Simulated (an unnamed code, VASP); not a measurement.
# Cross-check of P2Ir between VASP and the unnamed code, part 2 of 2

One calculation is typed for both programs; each brings its own data sets. How far apart do they land? The cell is taken from a series of runs on this material, whose earlier steps may have relaxed, scaled, displaced or heated it; both programs get it as it stands.

VASP 6.6.1 and the unnamed code.

So far. Step 2 (VASP: single point, HSE06): The run ends at a pressure of 3.04 GPa, with forces up to 0.24 eV/Å.

### 3. The unnamed code: single point, HSE06

Level of this step: the unnamed code beside VASP: Kohn-Sham DFT, plane waves, HSE06 (unnamed code).

The unnamed code runs on its default PAW (the set named soft_2) files.

The same cell, functional and mesh now go to the unnamed code, which takes its cutoff from its data sets.

File input.yaml:

```yaml
crystal:
  lattice:
    - [5.7101684778, 0.0, -0.0139070253]
    - [0.0, 5.7575909794, 0.0]
    - [-2.1187625017, 0.0, 5.4216409208]
  atoms:
    - { symbol: P, position: [0.1577099241, 0.8801196461, 0.8723251935] }
    - { symbol: P, position: [0.8422900759, 0.3801196461, 0.6276748065] }
    - { symbol: P, position: [0.8422900759, 0.1198803539, 0.1276748065] }
    - { symbol: P, position: [0.1577099241, 0.6198803539, 0.3723251935] }
    - { symbol: P, position: [0.3343940292, 0.3758172049, 0.1898300151] }
    - { symbol: P, position: [0.6656059708, 0.8758172049, 0.3101699849] }
    - { symbol: P, position: [0.6656059708, 0.6241827951, 0.8101699849] }
    - { symbol: P, position: [0.3343940292, 0.1241827951, 0.6898300151] }
    - { symbol: Ir, position: [0.2718606781, 0.499484419, 0.7928085142] }
    - { symbol: Ir, position: [0.7281393219, 0.999484419, 0.7071914858] }
    - { symbol: Ir, position: [0.7281393219, 0.500515581, 0.2071914858] }
    - { symbol: Ir, position: [0.2718606781, 0.000515581, 0.2928085142] }
kpoints:
  mp_grid: { grid: [4, 4, 4] }
  band_path:
    path:
      - [0.0, 0.0, 0.0]
      - [0.0, 0.5, 0.0]
      - [0.0, 0.5, 0.5]
      - [0.0, 0.0, 0.5]
      - [-0.5, 0.0, 0.5]
      - [-0.5, 0.5, 0.5]
      - [-0.5, 0.5, 0.0]
      - [-0.5, 0.0, 0.0]
    npoints: 1
hamiltonian:
  xc: hse06
scf:
  occupations: { method: fixed }
  n_extra_bands: 8
output:
  eigenvalues: true
```

Started as:

```console
> dft run input.yaml --threads 24 --pin off --max-ram 82944MiB --backend cuda --events-out ev --progress --plain --runs-dir out --devices 1 --max-vram 78GiB
```

Numbers of over 12 decimals in the logs are rounded to 6 here.

The program printed:

```text
scf.n_extra_bands = 8 over 54 filled bands (N_el = 108.0): the run solves 62 bands
GPUs: using 1 of 1 available (devices: 1).
Engine: dft, aarch64-unknown-linux-gnu
Pseudopotentials: kind: paw
Pseudopotential: P, paw, valence charge 5, recommended cutoff 420 eV (normal), P.paw
Pseudopotential: Ir, paw, valence charge 17, recommended cutoff 420 eV (normal), Ir.paw
Functional definition: HSE06
  parameter a = 0.25
  parameter omega = 0.11/bohr
  exchange = pbe_x - a*pbe_x_sr(omega) + a*exact_x_sr(omega)
  correlation = pbe_c
davidson cushion auto → on  (no smearing: the cushion is to keep the highest requested band from converging to the state above it; pin scf.eigensolver.cushion to override)
[...]
Crystal: 12 atoms, lattice volume = 178.077 Å³
Basis set: ecut = 420 eV, 3511 PW (Γ)
Bands: 62, of which v1, the nominal top of the filled ones, is band 54 counted from 1 (53 counted from 0)
Symmetry: 4 space group operations
Space group: P21/c (ITA 14), of the structure as read, at distance tolerance 5.6e-5 Å
k-points: 30 of 64
Non-local potential: P, projectors of the file, l = 0: 2, l = 1: 2, l = 2: 2
Non-local potential: Ir, projectors of the file, l = 0: 3, l = 1: 2, l = 2: 2, l = 3: 1
PAW form: soft (Blöchl's): semilocal exchange-correlation on the pseudo side does not see the compensation charge
PAW frozen core: P, regenerated for the run's functional, and the local potential with it (the file was generated under x = pbe(κ = 0.804, μ = 0.219515), c = pbe(β = 0.066725))
PAW frozen core: Ir, regenerated for the run's functional, and the local potential with it (the file was generated under x = pbe(κ = 0.804, μ = 0.219515), c = pbe(β = 0.066725))
PAW one-centre angular grid: P, 110 points (default); XC on 64 Gauss nodes
PAW one-centre angular grid: Ir, 590 points (default); XC on 64 Gauss nodes
Initial density: superposition of atomic densities (neutral atoms: chi_scale 0, normalization atom), corrected by the library's trained network
Initial wavefunctions: pseudopotential atomic-orbital guess
[...]
Functional: x = pbe(κ = 0.804, μ = 0.219515), c = pbe(β = 0.066725), warm-up for x = pbe(κ = 0.804, μ = 0.219515) + 0.25 (exact − pbe) at short range (hse, ω = 0.207870 Å⁻¹), c = pbe(β = 0.066725); HSE06 as pw.x's `hse` composes it (authors' and Libxc's form: `xc: wpbeh`)
SCF iter   1: F=—  HF=-53795.408998 eV  |F-HF|=—  |Δ(HF+E_count)|=         —  Δρ=8.21e-3  dr2=1.21e-1  ethr=1.77e-3  ⟨swp⟩=6.9  Hψ=8257  notcnv=0
preconditioner: auto → none  [insulator: Δε(μ)=0.821 eV  Ē_g=7.973 eV  n_scr=52 (ndim 8)  ℏωp=24.3 eV  f_vac=0.000]
SCF iter   2: F=—  HF=-53795.420174 eV  |F-HF|=—  |Δ(HF+E_count)|=   1.12e-2  Δρ=7.19e-3  dr2=1.64e-1  ethr=1.12e-4  ⟨swp⟩=3.3  Hψ=5318  notcnv=0
[...]
SCF iter   6: F=-53795.389677 eV  HF=-53795.389681 eV  |F-HF|=3.70e-6  |Δ(HF+E_count)|=   2.03e-5  Δρ=5.69e-5  dr2=6.57e-6  ethr=1.33e-7  ⟨swp⟩=3.0  Hψ=5150  notcnv=0
SCF 1 stopped early in 6 iterations: F = -53795.389677 eV  dr2 = 6.57e-6
  greatest PAW one-centre occupation: 1.000 electrons in one spin orbital (limit 2), on the Ir atom at site 11 (counted from 0), in its partial waves of l = 0
[...]
Exchange kernel: α = 0.2500, screened, ω = 0.2079 Å⁻¹, Wigner–Seitz truncation, v(0) = 1046.6405 eV·Å³, q-mesh 4×4×4, nearest image of the exchange supercell L = 22.84 Å, pair-density grid 30×30×30, without the augmentation charges, whose exchange is taken in its separable form by FFT convolution over the k-point mesh (sized by the pseudopotential files, 36×40×40 at the most), smooth part of the exact exchange by density-matrix convolution in up to 6.89 GiB of GPU memory as planned if the GPU has room (build and FFT work areas not counted)
Frozen-core exchange: fock
SCF iter   1: F=—  HF=-53807.727332 eV  |F-HF|=—  |Δ(HF+E_count)|=         —  Δρ=8.57e-3  dr2=2.06e-1  ethr=6.09e-8  ⟨swp⟩=8.0  Hψ=11165  notcnv=0
preconditioner: auto → none  [insulator: Δε(μ)=1.193 eV  Ē_g=9.319 eV  n_scr=52 (ndim 8)  ℏωp=24.3 eV  f_vac=0.000]
SCF iter   2: F=—  HF=-53807.705593 eV  |F-HF|=—  |Δ(HF+E_count)|=   2.17e-2  Δρ=7.48e-3  dr2=1.70e-1  ethr=6.09e-8  ⟨swp⟩=6.2  Hψ=9542  notcnv=0
[...]
SCF iter   7: F=-53807.713966 eV  HF=-53807.713983 eV  |F-HF|=1.65e-5  |Δ(HF+E_count)|=   7.52e-5  Δρ=1.04e-4  dr2=3.04e-5  ethr=6.09e-8  ⟨swp⟩=3.0  Hψ=5350  notcnv=0
SCF 2 stopped early in 7 iterations: F = -53807.713966 eV  dr2 = 3.04e-5
hybrid outer 1: dexx = +5.529e-2 eV, tail = 1.70e-4 eV
[...]
Exchange kernel: α = 0.2500, screened, ω = 0.2079 Å⁻¹, Wigner–Seitz truncation, v(0) = 1046.6405 eV·Å³, q-mesh 4×4×4, nearest image of the exchange supercell L = 22.84 Å, pair-density grid 30×30×30, without the augmentation charges, whose exchange is taken in its separable form by FFT convolution over the k-point mesh (sized by the pseudopotential files, 36×40×40 at the most), smooth part of the exact exchange by density-matrix convolution in up to 6.89 GiB of GPU memory as planned if the GPU has room (build and FFT work areas not counted)
Frozen-core exchange: fock
SCF iter   1: F=—  HF=-53807.714088 eV  |F-HF|=—  |Δ(HF+E_count)|=         —  Δρ=1.27e-4  dr2=1.64e-5  ethr=7.86e-7  ⟨swp⟩=3.0  Hψ=4413  notcnv=0
[...]
iter 2 solved again at ethr=3.27e-10 eV; its pass at ethr=1.21e-8 eV (dr2=3.53e-7 eV) is discarded
SCF iter   2: F=—  HF=-53807.714085 eV  |F-HF|=—  |Δ(HF+E_count)|=   3.29e-6  Δρ=2.97e-5  dr2=2.12e-6  ethr=3.27e-10  ⟨swp⟩=3.0  Hψ=9376  notcnv=0
SCF iter   3: F=—  HF=-53807.714096 eV  |F-HF|=—  |Δ(HF+E_count)|=   1.12e-5  Δρ=2.13e-5  dr2=4.28e-7  ethr=3.26e-10  ⟨swp⟩=4.9  Hψ=6835  notcnv=0
SCF iter   4: F=—  HF=-53807.714096 eV  |F-HF|=—  |Δ(HF+E_count)|=   1.20e-7  Δρ=1.65e-6  dr2=1.77e-7  ethr=3.20e-10  ⟨swp⟩=3.0  Hψ=5024  notcnv=0
SCF iter   5: F=-53807.714097 eV  HF=-53807.714097 eV  |F-HF|=1.08e-8  |Δ(HF+E_count)|=   8.98e-7  Δρ=5.97e-6  dr2=3.92e-8  ethr=4.53e-12 (applied; sched 2.55e-12)  ⟨swp⟩=6.1  Hψ=7514  notcnv=0  defer=8
SCF 3 converged in 5 iterations: F = -53807.714097 eV  dr2 = 3.92e-8
hybrid outer 2: dexx = +1.792e-5 eV, tail = 1.64e-7 eV, Δε = 2.20e-3 eV (about 7.25e-5 eV left of the loop's levels)
[...]
NSCF: frozen V_eff on 8 k-points
hybrid SCF converged: 2 outer / 12 inner (+6 warm-up), last move |dexx| = 1.79e-5 eV, tail = 1.64e-7 eV
Stability not checked: this state was not tested for a lower state beside it, because the functional holds exact exchange (a hybrid, or Hartree-Fock), whose exchange loop this test does not read (fock_operator; see scf.lower_state_search)
Free energy (F): -53807.714099 eV
Frozen-core exchange: fock
Harris-Foulkes:  -53807.714099 eV  (|F-HF|=1.08e-8)
Internal energy: -53807.714099 eV  (E = F + TS)
E sigma→0 (E₀):  -53807.714099 eV
Fermi energy:    14.187749 eV
--- Per-component energies (eV) ---
  E_band       = -934.328357
  E_kinetic    = 3077.273118
  E_local      = -8002.389172  (includes V_loc(G=0)·N_el)
  E_nonlocal   = 552.946788
  E_hartree    = 3164.759479
  E_xc         = -1265.314464
  E_vxc        = -1359.016645  (∫ρ·V_xc dr)
  E_exx        = -297.042238  (= α·E_x^exact, valence–valence)
  E_paw        = -41472.126929  (= ΣΔE_a)
  E_vpaw       = -938.580434  (= ΣTr[D̂ρ^β])
  E_aug_tail   = 0.000275  (compensation charges beyond the density's cutoff)
  E_ewald      = -9556.413155
  E_core_change = -9.407801  (= ΣΔE_core)
  E_smearing   = -0.000000  (= −TS)
  E_closure    = -0.000000  (closes the sum)
  Σ components = -53807.714099   (vs F -53807.714099, Δ=0.00e0)
--- Band table (eV; the first three rows and the last of 30) ---
  k-point 0: bands = [... 50 lower, 11.7452, 12.1104, 12.5206, 12.6645, 15.4767, 16.4173, 17.3079, 17.7684, ... 4 higher]
  k-point 1: bands = [... 50 lower, 11.8526, 12.1283, 12.7219, 13.2144, 15.7370, 16.3217, 17.3359, 17.5278, ... 4 higher]
  k-point 2: bands = [... 50 lower, 12.0971, 12.0971, 13.5750, 13.5750, 16.2167, 16.2167, 17.1102, 17.1102, ... 4 higher]
  k-point 29: bands = [... 50 lower, 13.2529, 13.2529, 14.1877, 14.1877, 16.7049, 16.7049, 17.4076, 17.4076, ... 3 higher]
```

It took 14 s on 1 × NVIDIA GB200 (shared by up to 2 runs) with 24 threads of Arm Neoverse V2, shared host; peak memory 2 GiB.

### 4. Side by side

Known differences besides the potentials themselves: exact exchange at q = 0 is treated differently, which shows on coarse meshes; VASP keeps PBE cores, the unnamed code makes them for the functional; fixed occupations in the unnamed code, narrow Gaussian smearing in VASP; the data sets hold 108 valence electrons in the unnamed code (on its default PAW (the set named soft_2) files) and 76 in VASP; the cutoff is 420 eV in the unnamed code and 400 eV in VASP; VASP takes a coarser grid for exact exchange (PRECFOCK = Fast). Total energies have different zeros and are not compared.

The two programs side by side:

| quantity | unnamed code | VASP | difference |
| --- | --- | --- | --- |
| gap on the k mesh (eV) | 1.289 | 1.274 | +0.015 |

A gap on the mesh is an upper bound, since the band edges may lie between its points; neither run holds spin-orbit coupling, which can move the band edges of a compound of Ir.

### 5. Outcome

```yaml
difference_in_gap_on_the_k_mesh_single_point_hse06: 0.015 eV
```

What this shows: The difference in gap on the k mesh is 0.015 eV (single point, HSE06), within the 0.08 eV picked in this series as the mark of a large difference. The data sets hold unlike numbers of valence electrons (108 in the unnamed code and 76 in VASP), so part of the differences may come from the potentials. How closely two codes agree says nothing of how well the functional describes the real material.

[Lines on the potential files, build, host, timing and source positions are cut from VASP's logs without a mark.]

[Logs are printed without paths, hosts, clocks, repeated set-up lines and the standing remarks that a program may print on its own settings, such as how far it seeks lower states.]

[Hosts, paths, dates, database ids (printed as entryN), source tags and the programs' standing remarks are cut or masked in the printed files.]

[VASP runs that did not converge can be left out without a line of their own.]
